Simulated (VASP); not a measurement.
Q: What does PBEsol GGA, VASP's PBE PAW potentials (set 64) run with VASP 6.6.1 give for EuO (rock salt)?

A: 
```yaml
space_group: Fm-3m (225)
cell: a = b = c = 4.8978 Å, α = β = γ = 90.00°
volume_per_atom: 14.69 Å³/atom
band gap (over mesh and band path): 2.46 eV
smallest direct gap (over mesh and band path): 2.46 eV
hill_bulk_modulus: 128 GPa
hill_shear_modulus: 75.8 GPa
Poisson's ratio: 0.252
band_edge_character_without_spin_orbit_coupling: direct, X to X
band_gap_with_spin_orbit_coupling: 2.29 eV
density: 9.50 g/cm³
optical Γ-point spectrum (without LO–TO splitting): 191 (×3) cm⁻¹
C11: 282 GPa
C12: 50.7 GPa
C44: 56.8 GPa
```
Measured: a 5.127 Å at 10 K (computed value off by -4.5 %), as given by Steeneken et al., (2012), arXiv:1203.6771. The calculation is for a static lattice, but thermal and zero-point effects at 10 K are far too small to explain this difference. It is the miss of PBEsol together with this frozen-4f potential, not of PBEsol alone, and the elastic constants, gaps and phonons belong to this too small cell. The 4f electrons are frozen in the core of the lanthanide potential, so 4f levels, which can set the real gap, and their magnetism are missing.

The compound is EuO in the rock salt structure. It was relaxed first, which changed the volume by -13 %. Symmetry was kept, so distortions that lower it aren't found.
